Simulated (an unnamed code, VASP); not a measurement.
# AlGa3As4 (Al0.22Ga0.78As, zincblende alloy): VASP beside the unnamed code, part 3 of 3

Aim: how closely do two programs agree when they are given the same cell, functional and k mesh? The cell is invented: As first built, before any earlier steps moved the atoms or strained the cell (in the runner's words): 1x2x2 conventional cells of the GaAs type (32 atoms: 4 Al, 12 Ga, 16 As); Ga/Al share their sites, the best of 600 random draws by like-pair counts in two shells; start lattice by linear mixing of the end members' cells; atoms moved at random by 0.02 A. It may not be a known or stable phase. The structure shown is the start of the unnamed-code relaxation below; VASP solves that cell, so the two are compared at the walk's first step.

VASP 6.6.1 and the unnamed code.

So far. Step 6 (VASP: single point, LDA, start cell): The run ends at a pressure of -1.48 GPa, with forces up to 0.94 eV/Å.

## (9) VASP: single point, PBE, start cell

Level of this step: PBE; plane waves and PAW (Al, Ga_d, As); invented cell (VASP).

The same cell, functional and mesh now go to VASP, with its own data sets.

INCAR

```
SYSTEM = AlGa3As4
PREC = Accurate
ENCUT = 400
EDIFF = 1E-06
NELM = 120
ISMEAR = 0
SIGMA = 0.01
LREAL = Auto
ALGO = Normal
GGA = PE
NBANDS = 148
LORBIT = 11
LWAVE = .FALSE.
LCHARG = .FALSE.
ISIF = 2
ISYM = 0
LASPH = .TRUE.
GGA_COMPAT = .FALSE.
EFERMI = MIDGAP
KPAR = 4
```

POSCAR

```
AlGa3As4
1.0
    5.6552600000      0.0000000000      0.0000000000
    0.0000000000     11.3105200000      0.0000000000
    0.0000000000      0.0000000000     11.3105200000
Al Ga As
4 12 16
Direct
    0.0012554684      0.2501918568      0.7483475561
    0.9999009771      0.7512298285      0.2476190308
    0.4983855738      0.4966438325      0.2477162854
    0.9934821741      0.4995791529      0.4977578396
    0.0009548633      0.0002829224      0.9996711027
    0.9910950160      0.2490513257      0.2499089343
    0.5004013962      0.9972927858      0.2491574216
    0.4965465779      0.2485738940      0.0018832025
    0.9971424833      0.9999363424      0.5015596100
    0.4979435075      0.9998037226      0.7502042346
    0.5002245697      0.2478312226      0.5001273151
    0.0048096816      0.4972627253      0.0015207082
    0.5004190789      0.7488691943      0.0035365306
    0.0027054459      0.7478789658      0.7501335040
    0.5020458829      0.4996675661      0.7512121459
    0.4997648207      0.7511767806      0.5025409972
    0.2476101895      0.1253611682      0.3741826194
    0.2504570966      0.3729006270      0.1239819213
    0.7493024193      0.1265901126      0.1270321789
    0.7453238224      0.3735902505      0.3761365525
    0.2429419691      0.1241764304      0.8748315727
    0.2544533761      0.3762161245      0.6244186828
    0.7487012091      0.1245566075      0.6276899736
    0.7484890173      0.3744567005      0.8756184508
    0.2495729639      0.6246485573      0.3730332469
    0.2499619823      0.8742215212      0.1270587029
    0.7523084703      0.6249580037      0.1261834115
    0.7488073051      0.8768562365      0.3749871801
    0.2520662180      0.6227211481      0.8756096095
    0.2440382936      0.8714011381      0.6244628894
    0.7468268479      0.6252939741      0.6289719659
    0.7470567224      0.8739032334      0.8753620523
```

KPOINTS

```
Points of the shifted mesh
12
Reciprocal
 0.0000000000  0.2500000000  0.2500000000 1
 0.0000000000  0.2500000000  0.7500000000 1
 0.0000000000  0.7500000000  0.2500000000 1
 0.0000000000  0.7500000000  0.7500000000 1
 0.3333333333  0.2500000000  0.2500000000 1
 0.3333333333  0.2500000000  0.7500000000 1
 0.3333333333  0.7500000000  0.2500000000 1
 0.3333333333  0.7500000000  0.7500000000 1
 0.6666666667  0.2500000000  0.2500000000 1
 0.6666666667  0.2500000000  0.7500000000 1
 0.6666666667  0.7500000000  0.2500000000 1
 0.6666666667  0.7500000000  0.7500000000 1
```

The projector-augmented-wave data sets are Al, Ga_d and As (PBE family, release 64).

The run is started by

```console
$ mpirun -np 4 vasp_std
```

Numbers of over 12 decimals in the logs are rounded to 6 here.

Log:

```text
[banner, memory and clock lines left out]
running    4 mpi-ranks, on    1 nodes
[...]
LDA part: xc-table for (Slater+PW92), standard interpolation
 POSCAR, INCAR and KPOINTS ok, starting setup
[...]
entering main loop
       N       E                     dE             d eps       ncg     rms          rms(c)
DAV:   1     0.250664174886E+04    0.25066E+04   -0.85432E+04  3656   0.184E+03
DAV:   2     0.347503487979E+03   -0.21591E+04   -0.21048E+04  4032   0.527E+02
DAV:   3    -0.876375002251E+02   -0.43514E+03   -0.40516E+03  4224   0.182E+02
DAV:   4    -0.137034158978E+03   -0.49397E+02   -0.48656E+02  4552   0.578E+01
[...]
DAV:  15    -0.136276423202E+03   -0.10998E-05   -0.17471E-05  5032   0.654E-02    0.316E-03
DAV:  16    -0.136276424398E+03   -0.11961E-05   -0.12956E-05  3496   0.234E-02    0.213E-03
DAV:  17    -0.136276424597E+03   -0.19921E-06   -0.19289E-06  2712   0.167E-02
   1 F= -.13627642E+03 E0= -.13627642E+03  d E =0.000000E+00
```

Hardware: 4 MPI ranks of Intel Xeon 6975P-C (Granite Rapids), shared host.

From OUTCAR (step 9):

```text
  Total       14.6724255     14.7880080     14.6725814      0.7176405     -0.3382900      0.5943835
  in kB       32.4933714     32.7493391     32.4937166      1.5892778     -0.7491727      1.3163144
  external PRESSURE =      32.5788090 kB  Pullay stress =       0.0000000 kB

 POSITION                                       TOTAL-FORCE (eV/Angst)
 -----------------------------------------------------------------------------------
      0.00710      2.82980      8.46420        -0.020960      0.235712      0.112086
      5.65470      8.49680      2.80070        -0.086763     -0.110996      0.475706
      2.81850      5.61730      2.80180         0.042391      0.281017      0.204191
      5.61840      5.65050      5.62990         0.256385      0.186560      0.267028
      0.00540      0.00320     11.30680        -0.231385     -0.149153      0.159720
      5.60490      2.81690      2.82660         0.422753      0.229582      0.198169
      2.82990     11.27990      2.81810        -0.092710      0.385559      0.172431
      2.80810      2.81150      0.02130         0.108752     -0.093549     -0.365719
      5.63910     11.30980      5.67290         0.081296      0.095328     -0.102435
      2.81600     11.30830      8.48520        -0.200387     -0.207387      0.032860
      2.82890      2.80310      5.65670        -0.128171     -0.041982      0.066229
      0.02720      5.62430      0.01720        -0.280447      0.212919     -0.205198
      2.83000      8.47010      0.04000        -0.046675     -0.023971     -0.303581
      0.01530      8.45890      8.48440        -0.160348      0.016029      0.332962
[...]
-----------------------------------------------------------------------------------
    total drift:                                0.004054     -0.013401      0.010293

  FREE ENERGIE OF THE ION-ELECTRON SYSTEM (eV)
  ---------------------------------------------------
  free  energy   TOTEN  =      -136.2764245972 eV

  energy  without entropy=     -136.2764245972  energy(sigma->0) =     -136.27642460

[... 2 parts as in an earlier step ...]

[... 1 further part left out ...]
[key lines of the parts left out:]
E-fermi :   4.6041
```

The run ends at a pressure of 3.26 GPa, with forces up to 0.58 eV/Å.

## (10) Side by side

What differs besides the data sets and the points named for the pairs above, as far as they apply: the data sets hold 408 valence electrons in the unnamed code (on its default PAW (the set named soft_2) files) and 248 in VASP. Total energies have different zeros and are not compared.

Forces on 8 of the 32 atoms, those with the largest forces and the largest differences (eV/Å; atoms numbered as in POSCAR):

```csv
atom,"unnamed code x, y, z","VASP x, y, z"
Al2,"-0.085, -0.113, 0.475","-0.087, -0.111, 0.476"
Al4,"0.257, 0.185, 0.265","0.256, 0.187, 0.267"
Ga6,"0.419, 0.228, 0.198","0.423, 0.230, 0.198"
Ga7,"-0.092, 0.383, 0.172","-0.093, 0.386, 0.172"
As19,"-0.141, -0.457, -0.320","-0.143, -0.458, -0.318"
As29,"-0.047, 0.172, 0.146","-0.045, 0.166, 0.152"
As30,"0.204, 0.469, 0.130","0.205, 0.477, 0.126"
As31,"0.211, -0.122, -0.476","0.215, -0.125, -0.489"
```

The forces differ by 2.9 meV/Å r.m.s., which is 1.4 % of the r.m.s. force of 0.203 eV/Å (both taken over all components).

## (11) What came out

```
r.m.s. force difference (single point, PBEsol, start cell) : 1.7 % of the r.m.s. force
r.m.s. force difference (single point, LDA, start cell)    : 1.5 % of the r.m.s. force
r.m.s. force difference (single point, PBE, start cell)    : 1.4 % of the r.m.s. force
```

**Reading.** The r.m.s. force difference is 1.7 % of the r.m.s. force (single point, PBEsol, start cell), within the 3 % picked in this series as the mark of a large difference. The data sets hold unlike numbers of valence electrons (408 in the unnamed code and 248 in VASP), so part of the differences may come from the potentials. 3 further pairs of this series are not shown here. How closely two codes agree says nothing of how well the functional describes the real material.

[Lines on the potential files, build, host, timing and source positions are cut from VASP's logs without a mark.]

[Logs are printed without paths, hosts, clocks, repeated set-up lines and the standing remarks that a program may print on its own settings, such as how far it seeks lower states.]

[Hosts, paths, dates, database ids (printed as entryN), source tags and the programs' standing remarks are cut or masked in the printed files.]

[VASP runs that did not converge can be left out without a line of their own.]
